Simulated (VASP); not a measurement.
# Ti17O32 (a cell with a defect) in VASP: single point with PBE+D3(BJ)

Aim: the single point of Ti17O32 (a cell with a defect) with PBE+D3(BJ).

All numbers are computed with VASP 6.6.1; they aren't measurements. Logs are shortened: lines on timing, memory, paths and dates and some standing lists are left out, and cuts for length are marked.

**1. The cell of the first run**

The cell holds a defect, 49 atoms: a = 6.676 Å, b = 6.676 Å, c = 9.472 Å, α = 95.90°, β = 84.10°, γ = 86.84°.

**2. Single point, PBE+D3(BJ)**

Contents of INCAR:

```
SYSTEM = Ti17O32
PREC = Accurate ; ENCUT = 520
EDIFF = 1E-7 ; ISMEAR = -1
SIGMA = 0.02 ; LREAL = Auto
LASPH = .TRUE. ; NELM = 100
ALGO = Normal ; ISIF = 2
LWAVE = .FALSE. ; LCHARG = .FALSE.
GGA = PE ; IVDW = 12
NBANDS = 228
```

Contents of KPOINTS:

```
Automatic mesh
0
G
  2 2 1
  0 0 0
```

Contents of POSCAR:

```
Ti17O32
1.0
   -4.5890000000     -4.8490000000      0.0000000000
    4.5890000000     -4.8490000000      0.0000000000
   -1.4163990000      0.0000000000      9.3655000000
Ti O
17 32
Direct
    0.3173959761      0.6359346075      0.0806790881
    0.8857825924      0.5913054670      0.1347392024
    0.6991937540      0.3873807975      0.4160482622
    0.1300992605      0.4177456560      0.3485665474
    0.3286144005      0.6188593055      0.6021141423
    0.8636160929      0.5844969201      0.6529389782
    0.6464074880      0.3706269521      0.8927873579
    0.1365250269      0.3942648267      0.8508675458
    0.8324437773      0.1282903947      0.1062837008
    0.3776255941      0.0898934820      0.1423308953
    0.1526248190      0.8954881940      0.3996049330
    0.6255161532      0.9239785880      0.3688537718
    0.8373167933      0.1065479211      0.6179061449
    0.3459732032      0.0824656502      0.6578399445
    0.1437038649      0.8779913300      0.8838930116
    0.6351370848      0.9154712880      0.8435855000
    0.4889683545      0.5644859660      0.2657092520
    0.2668406682      0.3592471849      0.1683519300
    0.6129741794      0.5208678498      0.0776787144
    0.7399722155      0.6516961697      0.3435481288
    0.3909034957      0.4716248606      0.4320324596
    0.9112493463      0.3391527985      0.2534942075
    0.0678583337      0.6883181975      0.0164433292
    0.0989052635      0.6656853737      0.2573808126
    0.9409301641      0.3460774663      0.5016389942
    0.2420242146      0.3615641542      0.6582670439
    0.5860245253      0.5337733712      0.6099407399
    0.7317960277      0.6610891032      0.8472372004
    0.3812111177      0.4693560096      0.9000266937
    0.9018341166      0.3173038500      0.7564892424
    0.0506239603      0.6532118822      0.5072553521
    0.0868896840      0.6644817328      0.7551332016
    0.9297046757      0.3428463658      0.9899097752
    0.7343329260      0.8762465749      0.1647429395
    0.0920646341      0.0059349535      0.1033260371
    0.1985742336      0.1532508849      0.3478618333
    0.8657761897      1.0154982999      0.4034701831
    0.3974059716      0.8361473384      0.2539426619
    0.5792717615      0.1362572136      0.0057231328
    0.5946235238      0.2188431704      0.2496076024
    0.4043534559      0.8432852325      0.4944637232
    0.7465914548      0.8606265282      0.6494687950
    0.1010127364     -0.0039824209      0.6145000267
    0.2511643877      0.1382561113      0.8500880893
    0.8918172988      1.0072546748      0.8862207036
    0.3856542706      0.8410110212      0.7440926806
    0.5599267518      0.1783491814      0.5115370242
    0.6054192513      0.1604912457      0.7478298009
    0.3998296120      0.8615232442      0.9834178634
```

Potentials or basis: VASP PAW PBE potentials, release 64 (Ti_sv, O).

Launch:

```console
$ cat potpaw_PBE.64/Ti_sv/POTCAR potpaw_PBE.64/O/POTCAR > POTCAR
$ mpirun -np 1 vasp_std > vasp.out
```

OUTCAR:

```text
SYSTEM = Ti17O32
   PREC = Accurate
   ENCUT = 520
   EDIFF = 1E-7
   ISMEAR = -1
   LREAL = Auto
   LASPH = .TRUE.
   NELM = 100
   ISIF = 2
   GGA = PE
   IVDW = 12
 IVDW          = 12

 ion  position               nearest neighbor table
   1  0.317  0.636  0.081-  23 1.86  49 1.92  29 1.94  19 2.07  24 2.09  18 2.13  38 2.14  17 2.27
                            15 2.88   2 2.91
   2  0.886  0.591  0.135-  23 1.76  24 1.98  19 2.02  33 2.03  34 2.08  20 2.10  22 2.13  17 2.83
                             1 2.91
   3  0.699  0.387  0.416-  25 1.90  47 1.96  22 1.97  20 1.98  27 2.04  40 2.05  21 2.09  17 2.44
                             6 2.83   4 2.90
   4  0.130  0.418  0.349-  36 1.80  18 1.84  22 1.87  25 1.94  24 1.96  21 2.02  31 2.07  17 2.71
                             3 2.90
   5  0.329  0.619  0.602-  27 1.79  21 1.80  26 1.95  41 1.96  46 1.98  32 2.04  31 2.15
   6  0.864  0.584  0.653-  31 1.87  32 1.93  28 1.96  42 1.97  27 1.98  25 2.04  30 2.14   3 2.83
[... 24 lines left out ...]
  23  0.068  0.688  0.016-   2 1.76   1 1.86  15 1.92   8 2.38
  24  0.099  0.666  0.257-   4 1.96   2 1.98  11 2.01   1 2.09
  25  0.941  0.346  0.502-   3 1.90   4 1.94   6 2.04  13 2.14
  26  0.242  0.362  0.658-   8 1.87   5 1.95  14 1.95
  27  0.586  0.534  0.610-   5 1.79   6 1.98   3 2.04
  28  0.732  0.661  0.847-  16 1.79   6 1.96   7 2.12
  29  0.381  0.469  0.900-   8 1.83   7 1.85   1 1.94
  30  0.902  0.317  0.756-  13 1.92   8 1.95   7 2.02   6 2.14
  31  0.051  0.653  0.507-   6 1.87   4 2.07  11 2.11   5 2.15
  32  0.087  0.664  0.755-  15 1.86   6 1.93   5 2.04   8 2.13
  33  0.930  0.343  0.990-   8 1.88   9 1.99   2 2.03   7 2.19
  34  0.734  0.876  0.165-   9 1.95  12 1.98   2 2.08
  35  0.092  0.006  0.103-   9 1.87  10 2.07  15 2.15
  36  0.199  0.153  0.348-   4 1.80  11 1.87  10 2.17
  37  0.866  0.015  0.403-  12 1.80  11 2.03  13 2.05
  38  0.397  0.836  0.254-  17 1.90  11 2.02  12 2.04  10 2.09   1 2.14
  39  0.579  0.136  0.006-  10 1.83  16 2.01   9 2.02   7 2.03
  40  0.595  0.219  0.250-   9 2.00  10 2.03   3 2.05  17 2.36  12 2.38
  41  0.404  0.843  0.494-  12 1.93   5 1.96  11 2.02  14 2.10
  42  0.747  0.861  0.649-  13 1.82  16 1.90   6 1.97
  43  0.101  0.996  0.615-  14 1.84  13 1.87  11 2.06
  44  0.251  0.138  0.850-   8 1.83  14 1.86  15 1.96
  45  0.892  0.007  0.886-  15 1.84  16 1.92   9 2.15
  46  0.386  0.841  0.744-  14 1.90  15 1.97   5 1.98  16 2.06
  47  0.560  0.178  0.512-   3 1.96  12 2.06  14 2.06  13 2.25
  48  0.605  0.160  0.748-  13 1.87   7 1.91  16 1.96  14 2.08
  49  0.400  0.862  0.983-   1 1.92  10 2.02  16 2.02  15 2.04

  LATTYP: Found a base centered monoclinic cell.
 ALAT       =     9.1780000000
 B/A-ratio  =     1.0566572238
 C/A-ratio  =     1.0320330788
 COS(beta)  =    -0.1495353738

  Lattice vectors:

 A1 = (   4.5890000000,  -4.8490000000,   0.0000000000)
 A2 = (   4.5890000000,   4.8490000000,   0.0000000000)
 A3 = (  -1.4163990000,   0.0000000000,   9.3655000000)

Analysis of symmetry for initial positions (statically):
=====================================================================
 Subroutine PRICEL returns:
 Original cell was already a primitive cell.

 Routine SETGRP: Setting up the symmetry group for a
 base centered monoclinic supercell.

 Subroutine GETGRP returns: Found  1 space group operations
 (whereof  1 operations were pure point group operations)
 out of a pool of  4 trial point group operations.

The static configuration has the point symmetry C_1 .

Analysis of symmetry for dynamics (positions and initial velocities):
=====================================================================
 Subroutine PRICEL returns:
 Original cell was already a primitive cell.

 Routine SETGRP: Setting up the symmetry group for a
 base centered monoclinic supercell.

 Subroutine GETGRP returns: Found  1 space group operations
 (whereof  1 operations were pure point group operations)
 out of a pool of  4 trial point group operations.

The dynamic configuration has the point symmetry C_1 .

 Subroutine INISYM returns: Found  1 space group operations
 (whereof  1 operations are pure point group operations),
 and found     1 'primitive' translations

----------------------------------------------------------------------------------------

                                     Primitive cell

  volume of cell :     416.8034

  direct lattice vectors                    reciprocal lattice vectors
    -4.589000000 -4.849000000  0.000000000    -0.108956200 -0.103114044 -0.016478079
     4.589000000 -4.849000000  0.000000000     0.108956200 -0.103114044  0.016478079
    -1.416399000  0.000000000  9.365500000     0.000000000  0.000000000  0.106774865

  length of vectors
[... 110 lines left out ...]
 Grid dimensions read from file:
 generate k-points for:    2    2    1

 Generating k-lattice:

  Cartesian coordinates                     Fractional coordinates (reciprocal lattice)
    -0.054478100 -0.051557022 -0.008239040     0.500000000  0.000000000  0.000000000
     0.054478100 -0.051557022  0.008239040     0.000000000  0.500000000  0.000000000
     0.000000000  0.000000000  0.106774865     0.000000000  0.000000000  1.000000000

  Length of vectors
     0.075457747  0.075457747  0.106774865

  Shift w.r.t. Gamma in fractional coordinates (k-lattice)
     0.000000000  0.000000000  0.000000000

 Subroutine IBZKPT returns following result:
 ===========================================

 Found      4 irreducible k-points:

 Following reciprocal coordinates:
            Coordinates               Weight
  0.000000  0.000000  0.000000      1.000000
  0.500000  0.000000  0.000000      1.000000
  0.000000  0.500000  0.000000      1.000000
  0.500000  0.500000  0.000000      1.000000
   k-points           NKPTS =      4   k-points in BZ     NKDIM =      4   number of bands    NBANDS=    228
   number of dos      NEDOS =    301   number of ions     NIONS =     49
   total plane-waves  NPLWV = 175000
   dimension x,y,z NGX =    50 NGY =   50 NGZ =   70
   dimension x,y,z NGXF=   100 NGYF=  100 NGZF=  140
   ions per type =              17  32
   NGX,Y,Z   is equivalent  to a cutoff of  12.45, 12.45, 12.29 a.u.
   NGXF,Y,Z  is equivalent  to a cutoff of  24.90, 24.90, 24.57 a.u.
 SYSTEM =  Ti17O32
   PREC   = accura    normal or accurate (medium, high low for compatibility)
   ISTART =      0    job   : 0-new  1-cont  2-samecut
   ICHARG =      2    charge: 1-file 2-atom 10-const
   ISPIN  =      1    spin polarized calculation?
   LNONCOLLINEAR =      F non collinear calculations
   LSORBIT =      F    spin-orbit coupling
   LASPH  =      T    aspherical Exc in radial PAW
   ENCUT  =  520.0 eV  38.22 Ry    6.18 a.u.  12.41 12.41 17.61*2*pi/ulx,y,z
   NELM   =    100;   NELMIN=  2; NELMDL= -5     # of ELM steps
   EDIFF  = 0.1E-06   stopping-criterion for ELM
   LREAL  =      T    real-space projection
   EDIFFG = 0.1E-05   stopping-criterion for IOM
   NSW    =      0    number of steps for IOM
   IBRION =     -1    ionic relax: 0-MD 1-quasi-New 2-CG
   NFREE  =      0    steps in history (QN), initial steepest desc. (CG)
   ISIF   =      2    stress and relaxation
   ISYM   =      2    0-nonsym 1-usesym 2-fastsym
   POTIM  = 0.5000    time-step for ionic-motion
   TEBEG  =    0.0;   TEEND  =   0.0 temperature during run
   PSTRESS=    0.0 pullay stress
   NELECT =     396.0000    total number of electrons
   NUPDOWN=      -1.0000    fix difference up-down
   EMIN   =  10.00;   EMAX   =-10.00  energy-range for DOS
   EFERMI =   0.00;   METHOD = LEGACY
   ISMEAR =    -1;   SIGMA  =   0.02  broadening in eV -4-tet -1-fermi 0-gaus
   EFERMI_NEDOS =   21; number of points for ismear=-14 and -15
   IALGO  =     38    algorithm
   IMIX   =      4    mixing-type and parameters
     AMIX     =   0.40;   BMIX     =  1.00
     AMIX_MAG =   1.60;   BMIX_MAG =  1.00
  volume/ion in A,a.u.               =       8.51        57.40
  Fermi-wavevector in a.u.,A,eV,Ry     =   1.609396  3.041317 35.241190  2.590154
  Thomas-Fermi vector in A             =   2.705112
   LORBIT       =      0    0 simple, 1 ext, 2 COOP (PROOUT), +10 PAW based schemes
   GGA     = PE    functional components
   LHFCALC =     F    Hartree Fock is set to
   AEXX    =    0.0000 exact exchange contribution
   IVDW    =    12    specifies the selected vdW correction
   LEPSILON=     F    determine dielectric tensor
   LRPA    =     F    only Hartree local field effects (RPA)
 non-spin polarized calculation
  energy-cutoff  :      520.00
  volume of cell :      416.80
 maximum number of plane-waves:     11251
 NGX is ok and might be reduce to    50
   NGX = 25   NGY = 25   NGZ = 35

 number of electron     395.9999995 magnetization

 Free energy of the ion-electron system (eV)
  ---------------------------------------------------
  ext. energy  EPLUGINS =         0.00000000
  ---------------------------------------------------
  free energy    TOTEN  =      -421.13712163 eV

  energy without entropy =     -421.11747562  energy(sigma->0) =     -421.12729863

 E-fermi :  10.0520     XC(G=0): -12.7521

 val. band max:       10.0429438749   @ k =   0.0000   0.0000   0.0000
 cond. band min:      10.0823613912   @ k =   0.5000   0.5000   0.0000
 fundamental gap:      0.0394175164
 Fermi energy:        10.0520319319

 k-point     1 :       0.0000    0.0000    0.0000
  band No.  band energies     occupation
      1     -49.0036      2.00000
      2     -48.9254      2.00000
      3     -48.8385      2.00000
      4     -48.8201      2.00000
      5     -48.7556      2.00000
      6     -48.7473      2.00000
[... 841 lines left out ...]
    209      10.7455      0.00000
    210      10.7721      0.00000
 [bands above 210 left out]

------------------------ aborting loop because EDIFF is reached ----------------------------------------

 Edisp (eV)  -15.52171

 E8    (eV) :    -6.2131

  FORCE on cell =-STRESS in cart. coord.  units (eV):
  Direction    XX          YY          ZZ          XY          YZ          ZX
  --------------------------------------------------------------------------------------
  -------------------------------------------------------------------------------------
  Total      81.22412    94.60255   103.19316     4.16945     1.50875    -1.06382
  in kB     312.22264   363.64886   396.67085    16.02723     5.79957    -4.08930
  external pressure =      357.51 kB  Pullay stress =        0.00 kB

 VOLUME and BASIS-vectors are now :
 -----------------------------------------------------------------------------
  energy-cutoff  :      520.00
  volume of cell :      416.80
      direct lattice vectors                 reciprocal lattice vectors
    -4.589000000 -4.849000000  0.000000000    -0.108956200 -0.103114044 -0.016478079
     4.589000000 -4.849000000  0.000000000     0.108956200 -0.103114044  0.016478079
    -1.416399000  0.000000000  9.365500000     0.000000000  0.000000000  0.106774865

 POSITION                                       TOTAL-FORCE (eV/Angst)
 -----------------------------------------------------------------------------------
      1.34750     -4.62270      0.75560         0.219200     -1.053924     -0.452865
     -1.54220     -7.16240      1.26190         1.342460      1.763519      2.152857
     -2.02020     -5.26880      3.89650        -0.843588      3.134470      0.228848
      0.82630     -2.65650      3.26450         0.980395      0.120337      3.323554
      0.47910     -4.59430      5.63910         1.593175      0.891547      3.040843
     -2.20570     -7.02190      6.11510         0.107346      0.571561     -0.172482
[... 41 lines left out ...]
     -3.10100     -3.71390      7.00380         2.081393      0.589215      1.323689
      0.72580     -6.11630      9.21020        -0.808561      0.074715      0.715038
 -----------------------------------------------------------------------------------
    total drift:                                0.015764     -0.032091      0.002431

  FREE ENERGIE OF THE ION-ELECTRON SYSTEM (eV)
  ---------------------------------------------------
  free  energy   TOTEN  =      -436.6588341844 eV

  energy  without entropy=     -436.6391881726  energy(sigma->0) =     -436.64901118
```

Run time: 19 min. Hardware: 1 thread of Intel Xeon Platinum 8488C (Sapphire Rapids), shared host; peak memory 0.55 GiB.

Results:

```
Free energy                : -436.6588 eV
Pressure                   : 35.8 GPa
Largest force              : 4.406 eV/Å
Band gap on the k mesh     : zero (band 198 reaches 10.09 eV, above the bottom of band 199 at 9.95 eV)
Dispersion energy per atom : -0.317 eV
```

Forces in eV/Å, atoms in the order of the input:
```
Ti   0.219 -1.054 -0.453
Ti   1.342  1.764  2.153
Ti  -0.844  3.134  0.229
Ti   0.980  0.120  3.324
Ti   1.593  0.892  3.041
Ti   0.107  0.572 -0.172
Ti  -1.087 -2.342 -0.461
Ti   1.746  0.054 -0.117
Ti  -1.714 -0.147  0.567
Ti   0.376  2.574  1.683
Ti   0.904  1.031 -0.294
Ti   1.024 -0.881 -0.976
Ti   1.166 -1.151 -2.487
Ti   0.195 -2.990 -3.230
Ti   0.588 -1.636  1.274
Ti   0.221  1.437  1.879
Ti  -2.112  1.181 -0.084
O   -0.314 -2.461 -2.814
O    0.561 -0.428  0.600
O    0.687  0.658  0.829
O   -0.362  1.805 -2.087
O    1.020  0.623 -2.003
O   -0.284  1.380 -2.928
O    0.538 -1.055 -0.276
O    0.969  1.579  2.325
O   -1.781  0.339 -0.529
O   -2.740 -2.101  0.387
O   -1.379  1.876  0.638
O    0.019 -1.100  0.015
O    2.130 -0.064 -1.054
O   -0.166 -2.233 -1.191
O   -0.345  0.035  0.492
O    1.065  0.010  2.021
O   -1.041 -0.735 -1.256
O    1.132 -1.768  0.039
O   -3.366  0.619  0.138
O   -2.479 -1.327  0.710
O    1.765 -0.587 -1.289
O    0.933 -2.059 -1.562
O    0.071  0.197  0.777
O    0.427 -0.518  0.142
O   -1.720  0.683 -1.323
O    1.073  0.321 -0.654
O    1.005  0.485  1.426
O   -0.571  0.642  0.463
O   -1.491  0.691 -0.179
O   -1.332  1.273  0.230
O    2.081  0.589  1.324
O   -0.809  0.075  0.715
```

Caveat: the k points lie up to 0.67 Å⁻¹ apart; semilocal functionals often make such compounds metallic where correlation or magnetic order opens a gap, which also shifts bond lengths.
